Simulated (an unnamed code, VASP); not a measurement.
# Zn3P2 (P4_2/nmc) in two plane-wave programs, part 2 of 2

One calculation is typed for both programs; each brings its own data sets. How far apart do they land? Of the first pair: The structure shown is the start of the unnamed-code relaxation below; VASP solves that cell, so the two are compared at the walk's first step.

VASP 6.6.1 and the unnamed code.

So far. Step 3 (VASP: single point, PBEsol, start cell, pair 1): The run ends at a pressure of -1.11 GPa, with forces up to 0.042 eV/Å.

## (4) Comparison

Known differences besides the potentials themselves: the cutoff is 420 eV in the unnamed code and 400 eV in VASP (PREC = Accurate, projectors in real space); the unnamed code makes its cores anew for this functional, VASP keeps those of its PBE data sets. Total energies have different zeros and are not compared.

The largest component of a force difference here is 4 meV/Å. VASP's last cycles still show a density residual of 7e-03, so its state may not be settled.

## (5) the unnamed code: relaxation, PBEsol

This run makes the geometry at which the two programs are then compared. The cell compared in this pair holds 715.42 Å³, against 731.08 Å³ for the pair before.

The structure compared here is the end of the unnamed-code relaxation.

This is the run of step 2 again, met here at its other cell.

## (6) VASP: single point, PBEsol, relaxed cell, pair 2

The same cell, functional, mesh and smearing now go to VASP, with its own data sets.

File INCAR:

```
SYSTEM = Zn3P2
PREC = Accurate
ENCUT = 500
EDIFF = 1E-06
NELM = 120
ISMEAR = -1
SIGMA = 0.01
LREAL = Auto
ALGO = Normal
GGA = PS
NBANDS = 216
LORBIT = 11
LWAVE = .FALSE.
LCHARG = .FALSE.
ISIF = 2
LASPH = .TRUE.
GGA_COMPAT = .FALSE.
EFERMI = MIDGAP
KPAR = 4
```

File POSCAR:

```
Zn3P2
1.0
    7.9779514719      0.0000000000      0.0000000000
    0.0000000000      7.9779514719      0.0000000000
    0.0000000000      0.0000000000     11.2403224787
Zn P
24 16
Direct
    0.5000000000      0.7206040087      0.6101116720
    0.7793959913      0.0000000000      0.1101116720
    0.2206040087      0.0000000000      0.1101116720
    0.0000000000      0.7793959913      0.8898883280
    0.0000000000      0.2206040087      0.8898883280
    0.5000000000      0.2793959913      0.6101116720
    0.7206040087      0.5000000000      0.3898883280
    0.2793959913      0.5000000000      0.3898883280
    0.5000000000      0.7796137943      0.8846814815
    0.7203862057      0.0000000000      0.3846814815
    0.2796137943      0.0000000000      0.3846814815
    0.0000000000      0.7203862057      0.6153185185
    0.0000000000      0.2796137943      0.6153185185
    0.5000000000      0.2203862057      0.8846814815
    0.7796137943      0.5000000000      0.1153185185
    0.2203862057      0.5000000000      0.1153185185
    0.5000000000      0.7475325428      0.1439989001
    0.7524674572      0.0000000000      0.6439989001
    0.2475325428      0.0000000000      0.6439989001
    0.0000000000      0.7524674572      0.3560010999
    0.0000000000      0.2475325428      0.3560010999
    0.5000000000      0.2524674572      0.1439989001
    0.7475325428      0.5000000000      0.8560010999
    0.2524674572      0.5000000000      0.8560010999
    0.5000000000      0.5000000000      0.7486696335
    0.0000000000      0.0000000000      0.2486696335
    0.0000000000      0.0000000000      0.7513303665
    0.5000000000      0.5000000000      0.2513303665
    0.5000000000      0.0000000000      0.7456068129
    0.5000000000      0.0000000000      0.2456068129
    0.0000000000      0.5000000000      0.7543931871
    0.0000000000      0.5000000000      0.2543931871
    0.7521930547      0.7521930547      0.5000000000
    0.7478069453      0.2521930547      0.0000000000
    0.2521930547      0.7478069453      0.0000000000
    0.2478069453      0.2478069453      0.5000000000
    0.7478069453      0.7478069453      0.0000000000
    0.7521930547      0.2478069453      0.5000000000
    0.2478069453      0.7521930547      0.5000000000
    0.2521930547      0.2521930547      0.0000000000
```

File KPOINTS:

```
Automatic mesh
0
Gamma
4 4 3
0 0 0
```

PAW data sets: Zn and P (PBE family, release 64).

Command:

```sh
$ mpirun -np 4 vasp_std
```

Numbers of over 12 decimals in the logs are rounded to 6 here.

The log of the run:

```text
[banner, memory and clock lines left out]
running    4 mpi-ranks, on    1 nodes
[...]
[... a notice as in an earlier step ...]

 LDA part: xc-table for (Slater+PW92), standard interpolation
 POSCAR, INCAR and KPOINTS ok, starting setup
[...]
entering main loop
       N       E                     dE             d eps       ncg     rms          rms(c)
DAV:   1     0.338043282557E+04    0.33804E+04   -0.15629E+05  5184   0.214E+03
DAV:   2     0.452094237367E+03   -0.29283E+04   -0.28398E+04  5184   0.542E+02
DAV:   3    -0.946149147196E+02   -0.54671E+03   -0.51411E+03  5304   0.196E+02
DAV:   4    -0.145689922528E+03   -0.51075E+02   -0.50021E+02  5880   0.584E+01
[...]
DAV:  43    -0.136836791876E+03    0.14123E-05   -0.46903E-06  4408   0.435E-02    0.755E-03
DAV:  44    -0.136836793896E+03   -0.20201E-05   -0.14583E-05  5272   0.187E-02    0.953E-03
DAV:  45    -0.136836793660E+03    0.23649E-06   -0.30026E-06  2920   0.904E-03
   1 F= -.13683679E+03 E0= -.13683679E+03  d E =-.762370E-07
```

Parts of OUTCAR (step 6):

```text
  Total        1.5271157      1.5271157      1.4129647      0.0000000      0.0000000      0.0000000
  in kB        3.4199596      3.4199596      3.1643197      0.0000000      0.0000000      0.0000000
  external PRESSURE =       3.3347463 kB  Pullay stress =       0.0000000 kB

 POSITION                                       TOTAL-FORCE (eV/Angst)
 -----------------------------------------------------------------------------------
      3.98898      5.74894      6.85785         0.000000      0.001359      0.008751
      6.21798      0.00000      1.23769        -0.001359      0.000000      0.008751
      1.75997      0.00000      1.23769         0.001359      0.000000      0.008751
      0.00000      6.21798     10.00263         0.000000     -0.001359     -0.008751
      0.00000      1.75997     10.00263         0.000000      0.001359     -0.008751
      3.98898      2.22901      6.85785         0.000000     -0.001359      0.008751
      5.74894      3.98898      4.38247         0.001359      0.000000     -0.008751
      2.22901      3.98898      4.38247        -0.001359      0.000000     -0.008751
      3.98898      6.21972      9.94411         0.000000     -0.006938     -0.006144
      5.74721      0.00000      4.32394         0.006938      0.000000     -0.006144
      2.23075      0.00000      4.32394        -0.006938      0.000000     -0.006144
      0.00000      5.74721      6.91638         0.000000      0.006938      0.006144
      0.00000      2.23075      6.91638         0.000000     -0.006938      0.006144
      3.98898      1.75823      9.94411         0.000000      0.006938     -0.006144
[...]
-----------------------------------------------------------------------------------
    total drift:                               -0.000000      0.000000      0.000000

  FREE ENERGIE OF THE ION-ELECTRON SYSTEM (eV)
  ---------------------------------------------------
  free  energy   TOTEN  =      -136.8367936598 eV

  energy  without entropy=     -136.8367935835  energy(sigma->0) =     -136.83679362

[... 1 part as in an earlier step ...]

[... 2 further parts left out ...]
[key lines of the parts left out:]
E-fermi :   3.7859
```

The run ends at a pressure of 0.33 GPa, with forces up to 0.0093 eV/Å.

## (7) Comparison

What differs besides the data sets and the points named for the pairs above, as far as they apply: the cutoff is 420 eV in the unnamed code and 500 eV in VASP (PREC = Accurate, projectors in real space); the unnamed code's pressure holds a Pulay correction, VASP's none. Total energies have different zeros and are not compared.

The two programs side by side:

```tsv
quantity	unnamed code	VASP	difference
pressure (GPa)	0.00	0.33	-0.33
gap on the k mesh (eV)	0.248	0.246	+0.001
```

The largest component of a force difference here is 12 meV/Å. A gap on the mesh is an upper bound, since the band edges may lie between its points.

## (8) Outcome

| Item | Value |
| --- | --- |
| r.m.s. force difference (single point, PBEsol, start cell, pair 1) | 2.3 meV/Å |
| difference in gap on the k mesh (single point, PBEsol, relaxed cell, pair 2) | 0.0012 eV |

The r.m.s. force difference is 2.3 meV/Å (single point, PBEsol, start cell, pair 1), within the 12 meV/Å picked in this series as the mark of a large difference. How closely two codes agree says nothing of how well the functional describes the real material.

[Lines on the potential files, build, host, timing and source positions are cut from VASP's logs without a mark.]

[Logs are printed without paths, hosts, clocks, repeated set-up lines and the standing remarks that a program may print on its own settings, such as how far it seeks lower states.]

[Hosts, paths, dates, database ids (printed as entryN), source tags and the programs' standing remarks are cut or masked in the printed files.]

[VASP runs that did not converge can be left out without a line of their own.]
